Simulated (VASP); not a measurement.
# YHSe (P-6m2) in VASP: single point with LDA

Aim: the single point of YHSe with LDA.

All numbers are computed with VASP 6.6.1; they aren't measurements. Logs are shortened: lines on timing, memory, paths and dates and some standing lists are left out, and cuts for length are marked.

## (1) The cell of the first run

The structure is hexagonal, space group P-6m2 (No. 187). Conventional cell: a = 3.839 Å, b = 3.839 Å, c = 3.921 Å, α = 90.00°, β = 90.00°, γ = 120.00°. Y (site symmetry -6m2) has 3 H at 2.22 Å and 6 Se at 2.96 Å within 3.0 Å. Within 3.0 Å of H (site symmetry -6m2) lie 3 Y at 2.22 Å and 6 Se at 2.96 Å. Se (site symmetry -6m2) has 6 H at 2.96 Å and 6 Y at 2.96 Å and 8 Se at 3.84 to 3.92 Å within 4.0 Å.

## (2) Single point, LDA

The input, POSCAR:

```
YHSe
1.0
    3.8389785089      0.0000028853      0.0000000000
   -1.9194917532      3.3246514706      0.0000000000
    0.0000000000      0.0000000000      3.9208878826
Y H Se
1 1 1
Direct
    0.0000000000      0.0000000000      0.0000000000
    0.3333333333      0.6666666667      0.0000000000
    0.6666666667      0.3333333333      0.5000000000
```

The input, INCAR.step1:

```
PREC = Accurate ; ENCUT = 520
EDIFF = 1E-7 ; ISMEAR = 0
SIGMA = 0.01 ; LREAL = False
LASPH = True ; NELM = 60
ALGO = Normal ; ISIF = 2
LWAVE = False ; LCHARG = True
LMAXMIX = 4 ; GGA = CA
NBANDS = 16
```

The input, KPOINTS.step1:

```
regular mesh
0
Gamma
  6 6 5
```

The input, INCAR.step2:

```
PREC = Accurate ; ENCUT = 520
EDIFF = 1E-7 ; ISMEAR = -5
SIGMA = 0.01 ; LREAL = False
LASPH = True ; NELM = 60
ALGO = Normal ; ISIF = 2
LWAVE = False ; LCHARG = False
LMAXMIX = 4 ; GGA = CA
LORBIT = 10 ; NBANDS = 16
NEDOS = 2001 ; ICHARG = 11
```

The input, KPOINTS.step2:

```
regular mesh
0
Gamma
  9 9 8
```

Potentials or basis: VASP PAW LDA potentials, release 64 (Y_sv, H, Se).

Started as:

```sh
> cat potpaw_LDA.64/Y_sv/POTCAR potpaw_LDA.64/H/POTCAR potpaw_LDA.64/Se/POTCAR > POTCAR
> cp INCAR.step1 INCAR
> cp KPOINTS.step1 KPOINTS
> mpirun -np 1 vasp_std > vasp.out
> cp INCAR.step2 INCAR
> cp KPOINTS.step2 KPOINTS
> mpirun -np 1 vasp_std > vasp.out
```

OUTCAR:

```text
PREC = Accurate
   ENCUT = 520
   EDIFF = 1E-7
   ISMEAR = -5
   LREAL = False
   LASPH = True
   NELM = 60
   ISIF = 2
   GGA = CA
   LORBIT = 10
   ICHARG = 11

 ion  position               nearest neighbor table
   1  0.000  0.000  0.000-   2 2.22   2 2.22   2 2.22   3 2.96   3 2.96   3 2.96   3 2.96   3 2.96
                             3 2.96
   2  0.333  0.667  0.000-   1 2.22   1 2.22   1 2.22
   3  0.667  0.333  0.500-   1 2.96   1 2.96   1 2.96   1 2.96   1 2.96   1 2.96

  LATTYP: Found a hexagonal cell.
 ALAT       =     3.8389785089
 C/A-ratio  =     1.0213362418

  Lattice vectors:

 A1 = (   3.8389785089,   0.0000028853,   0.0000000000)
 A2 = (  -1.9194917532,   3.3246514706,   0.0000000000)
 A3 = (   0.0000000000,   0.0000000000,   3.9208878826)

Analysis of symmetry for initial positions (statically):
=====================================================================
 Subroutine PRICEL returns:
 Original cell was already a primitive cell.

 Routine SETGRP: Setting up the symmetry group for a
 hexagonal supercell.

 Subroutine GETGRP returns: Found 12 space group operations
 (whereof 12 operations were pure point group operations)
 out of a pool of 24 trial point group operations.

The static configuration has the point symmetry D_3h.

Analysis of symmetry for dynamics (positions and initial velocities):
=====================================================================
 Subroutine PRICEL returns:
 Original cell was already a primitive cell.

 Routine SETGRP: Setting up the symmetry group for a
 hexagonal supercell.

 Subroutine GETGRP returns: Found 12 space group operations
 (whereof 12 operations were pure point group operations)
 out of a pool of 24 trial point group operations.

The dynamic configuration has the point symmetry D_3h.

 Subroutine INISYM returns: Found 12 space group operations
 (whereof 12 operations are pure point group operations),
 and found     1 'primitive' translations

----------------------------------------------------------------------------------------

                                     Primitive cell

  volume of cell :      50.0434

  direct lattice vectors                    reciprocal lattice vectors
     3.838978509  0.000002885  0.000000000     0.260485846  0.150391835  0.000000000
    -1.919491753  3.324651471  0.000000000    -0.000000226  0.300783278  0.000000000
     0.000000000  0.000000000  3.920887883     0.000000000  0.000000000  0.255044273

  length of vectors
     3.838978509  3.838978509  3.920887883     0.300783278  0.300783278  0.255044273

  position of ions in fractional coordinates (direct lattice)
     0.000000000  0.000000000  0.000000000
     0.333333333  0.666666667  0.000000000
     0.666666667  0.333333333  0.500000000

  ion indices of the primitive-cell ions
   primitive index   ion index
                 1           1
                 2           2
                 3           3

----------------------------------------------------------------------------------------

 KPOINTS: regular mesh

Automatic generation of k-mesh.
 Grid dimensions read from file:
 generate k-points for:    9    9    8

 Generating k-lattice:

  Cartesian coordinates                     Fractional coordinates (reciprocal lattice)
     0.028942872  0.016710204  0.000000000     0.111111111  0.000000000  0.000000000
    -0.000000025  0.033420364  0.000000000     0.000000000  0.111111111  0.000000000
     0.000000000  0.000000000  0.031880534     0.000000000  0.000000000  0.125000000

  Length of vectors
     0.033420364  0.033420364  0.031880534

  Shift w.r.t. Gamma in fractional coordinates (k-lattice)
     0.000000000  0.000000000  0.000000000

 TETIRR: Found    656 inequivalent tetrahedra from     3888

 Subroutine IBZKPT returns following result:
 ===========================================

 Found     60 irreducible k-points:

 Following reciprocal coordinates:
            Coordinates               Weight
  0.000000  0.000000  0.000000      1.000000
  0.111111 -0.000000  0.000000      6.000000
  0.222222 -0.000000  0.000000      6.000000
  0.333333 -0.000000  0.000000      6.000000
  0.444444 -0.000000  0.000000      6.000000
  0.111111  0.111111  0.000000      6.000000
[... 16 lines left out ...]
  0.333333  0.222222  0.125000     24.000000
  0.333333  0.333333  0.125000      4.000000
 [... further k-points ...]
   k-points           NKPTS =     60   k-points in BZ     NKDIM =     60   number of bands    NBANDS=     16
   number of dos      NEDOS =   2001   number of ions     NIONS =      3
   total plane-waves  NPLWV =  27000
   dimension x,y,z NGX =    30 NGY =   30 NGZ =   30
   dimension x,y,z NGXF=    60 NGYF=   60 NGZF=   60
   ions per type =               1   1   1
   NGX,Y,Z   is equivalent  to a cutoff of  12.99, 12.99, 12.72 a.u.
   NGXF,Y,Z  is equivalent  to a cutoff of  25.98, 25.98, 25.44 a.u.
 SYSTEM =  unknown system
   PREC   = accura    normal or accurate (medium, high low for compatibility)
   ISTART =      0    job   : 0-new  1-cont  2-samecut
   ICHARG =     11    charge: 1-file 2-atom 10-const
   ISPIN  =      1    spin polarized calculation?
   LNONCOLLINEAR =      F non collinear calculations
   LSORBIT =      F    spin-orbit coupling
   LASPH  =      T    aspherical Exc in radial PAW
   ENCUT  =  520.0 eV  38.22 Ry    6.18 a.u.   7.14  7.14  7.29*2*pi/ulx,y,z
   NELM   =     60;   NELMIN=  2; NELMDL=  0     # of ELM steps
   EDIFF  = 0.1E-06   stopping-criterion for ELM
   LREAL  =      F    real-space projection
   EDIFFG = 0.1E-05   stopping-criterion for IOM
   NSW    =      0    number of steps for IOM
   IBRION =     -1    ionic relax: 0-MD 1-quasi-New 2-CG
   NFREE  =      0    steps in history (QN), initial steepest desc. (CG)
   ISIF   =      2    stress and relaxation
   ISYM   =      2    0-nonsym 1-usesym 2-fastsym
   POTIM  = 0.5000    time-step for ionic-motion
   TEBEG  =    0.0;   TEEND  =   0.0 temperature during run
   PSTRESS=    0.0 pullay stress
   NELECT =      18.0000    total number of electrons
   NUPDOWN=      -1.0000    fix difference up-down
   EMIN   =  10.00;   EMAX   =-10.00  energy-range for DOS
   EFERMI =   0.00;   METHOD = LEGACY
   ISMEAR =    -5;   SIGMA  =   0.01  broadening in eV -4-tet -1-fermi 0-gaus
   EFERMI_NEDOS =   21; number of points for ismear=-14 and -15
   IALGO  =     38    algorithm
   IMIX   =      4    mixing-type and parameters
     AMIX     =   0.40;   BMIX     =  1.00
     AMIX_MAG =   1.60;   BMIX_MAG =  1.00
  volume/ion in A,a.u.               =      16.68       112.57
  Fermi-wavevector in a.u.,A,eV,Ry     =   1.164261  2.200133 18.442734  1.355503
  Thomas-Fermi vector in A             =   2.300801
   LORBIT       =     10    0 simple, 1 ext, 2 COOP (PROOUT), +10 PAW based schemes
   GGA     = CA    functional components
   LHFCALC =     F    Hartree Fock is set to
   AEXX    =    0.0000 exact exchange contribution
   IVDW    =     0    specifies the selected vdW correction
   LEPSILON=     F    determine dielectric tensor
   LRPA    =     F    only Hartree local field effects (RPA)
 non-spin polarized calculation
 Fermi weights with tetrahedron method with Bloechl corrections
  energy-cutoff  :      520.00
  volume of cell :       50.04
 maximum number of plane-waves:      1365
 NGX is ok and might be reduce to    30

 number of electron      18.0000000 magnetization

 Free energy of the ion-electron system (eV)
  ---------------------------------------------------
  ext. energy  EPLUGINS =         0.00000000
  ---------------------------------------------------
  free energy    TOTEN  =       -19.24027602 eV

  energy without entropy =      -19.24027602  energy(sigma->0) =      -19.24027602

 E-fermi :   3.9302     XC(G=0): -10.5198

 val. band max:        3.9050317157   @ k =   0.0000   0.0000   0.5000
 cond. band min:       5.2861853471   @ k =   0.0000   0.0000   0.0000
 fundamental gap:      1.3811536314
 Fermi energy:         3.9301854547

 k-point     1 :       0.0000    0.0000    0.0000
  band No.  band energies     occupation
      1     -37.9929      2.00000
      2     -18.1082      2.00000
      3     -18.0096      2.00000
      4     -18.0096      2.00000
      5      -9.2850      2.00000
      6       0.3250      2.00000
[... 8 lines left out ...]
     15      10.8106      0.00000
     16      12.9114      0.00000

 k-point     2 :       0.1111   -0.0000    0.0000
  band No.  band energies     occupation
      1     -37.9902      2.00000
      2     -18.1030      2.00000
      3     -18.0505      2.00000
      4     -18.0174      2.00000
      5      -9.1829      2.00000
      6       0.1775      2.00000
[... 8 lines left out ...]
     15      11.3206      0.00000
     16      12.9143      0.00000

 k-point     3 :       0.2222   -0.0000    0.0000
  band No.  band energies     occupation
      1     -37.9835      2.00000
      2     -18.1517      2.00000
      3     -18.0898      2.00000
      4     -18.0371      2.00000
      5      -8.9179      2.00000
      6      -0.3400      2.00000
[... 8 lines left out ...]
     15      11.5906      0.00000
     16      13.4157      0.00000
[... 362 lines left out ...]
 k-point    23 :       0.3333    0.2222    0.1250
  band No.  band energies     occupation
      1     -37.9676      2.00000
      2     -18.2819      2.00000
      3     -18.1547      2.00000
      4     -18.0838      2.00000
      5      -8.2965      2.00000
      6      -0.8150      2.00000
[... 8 lines left out ...]
     15      11.5632      0.00000
     16      12.7671      0.00000

 k-point    24 :       0.3333    0.3333    0.1250
  band No.  band energies     occupation
      1     -37.9663      2.00000
      2     -18.2333      2.00000
      3     -18.2266      2.00000
      4     -18.0808      2.00000
      5      -8.2469      2.00000
      6      -0.5151      2.00000
[... 8 lines left out ...]
     15      11.4685      0.00000
     16      12.2064      0.00000

 [... further k-points ...]

------------------------ aborting loop because EDIFF is reached ----------------------------------------

  FORCE on cell =-STRESS in cart. coord.  units (eV):
  Direction    XX          YY          ZZ          XY          YZ          ZX
  --------------------------------------------------------------------------------------
  -------------------------------------------------------------------------------------
  Total       -1.6322874     -1.6322874     -1.9449281      0.0000000     -0.0000000     -0.0000000
  in kB      -52.2589632    -52.2589632    -62.2684011      0.0000000     -0.0000000     -0.0000000
  external PRESSURE =     -55.5954425 kB  Pullay stress =       0.0000000 kB

 VOLUME and BASIS-vectors are now :
 -----------------------------------------------------------------------------
  energy-cutoff  :      520.00
  volume of cell :       50.04
      direct lattice vectors                 reciprocal lattice vectors
     3.838978509  0.000002885  0.000000000     0.260485846  0.150391835  0.000000000
    -1.919491753  3.324651471  0.000000000    -0.000000226  0.300783278  0.000000000
     0.000000000  0.000000000  3.920887883     0.000000000  0.000000000  0.255044273

 POSITION                                       TOTAL-FORCE (eV/Angst)
 -----------------------------------------------------------------------------------
      0.00000      0.00000      0.00000         0.000000     -0.000000      0.000000
     -0.00000      2.21644      0.00000         0.000000      0.000000      0.000000
      1.91949      1.10822      1.96044        -0.000000      0.000000      0.000000
 -----------------------------------------------------------------------------------
    total drift:                               -0.000086      0.000050      0.000000

  FREE ENERGIE OF THE ION-ELECTRON SYSTEM (eV)
  ---------------------------------------------------
  free  energy   TOTEN  =       -19.2402760196 eV

  energy  without entropy=      -19.2402760196  energy(sigma->0) =      -19.24027602

 total charge

# of ion       s       p       d       f       tot
--------------------------------------------------
    1        2.158   6.356   1.012   0.055   9.581
    2        0.531   0.005   0.000   0.000   0.536
    3        1.437   2.456   0.019   0.000   3.912
--------------------------------------------------
tot          4.126   8.817   1.031   0.055  14.029
```

Wall time 86 s (1 thread of Intel Xeon 8259CL, shared host); peak memory 0.2 GiB.

What came out:

| Quantity | Value |
| --- | --- |
| Valence electrons inside the program's atomic spheres | Y 9.58; H 0.54; Se 3.91 |
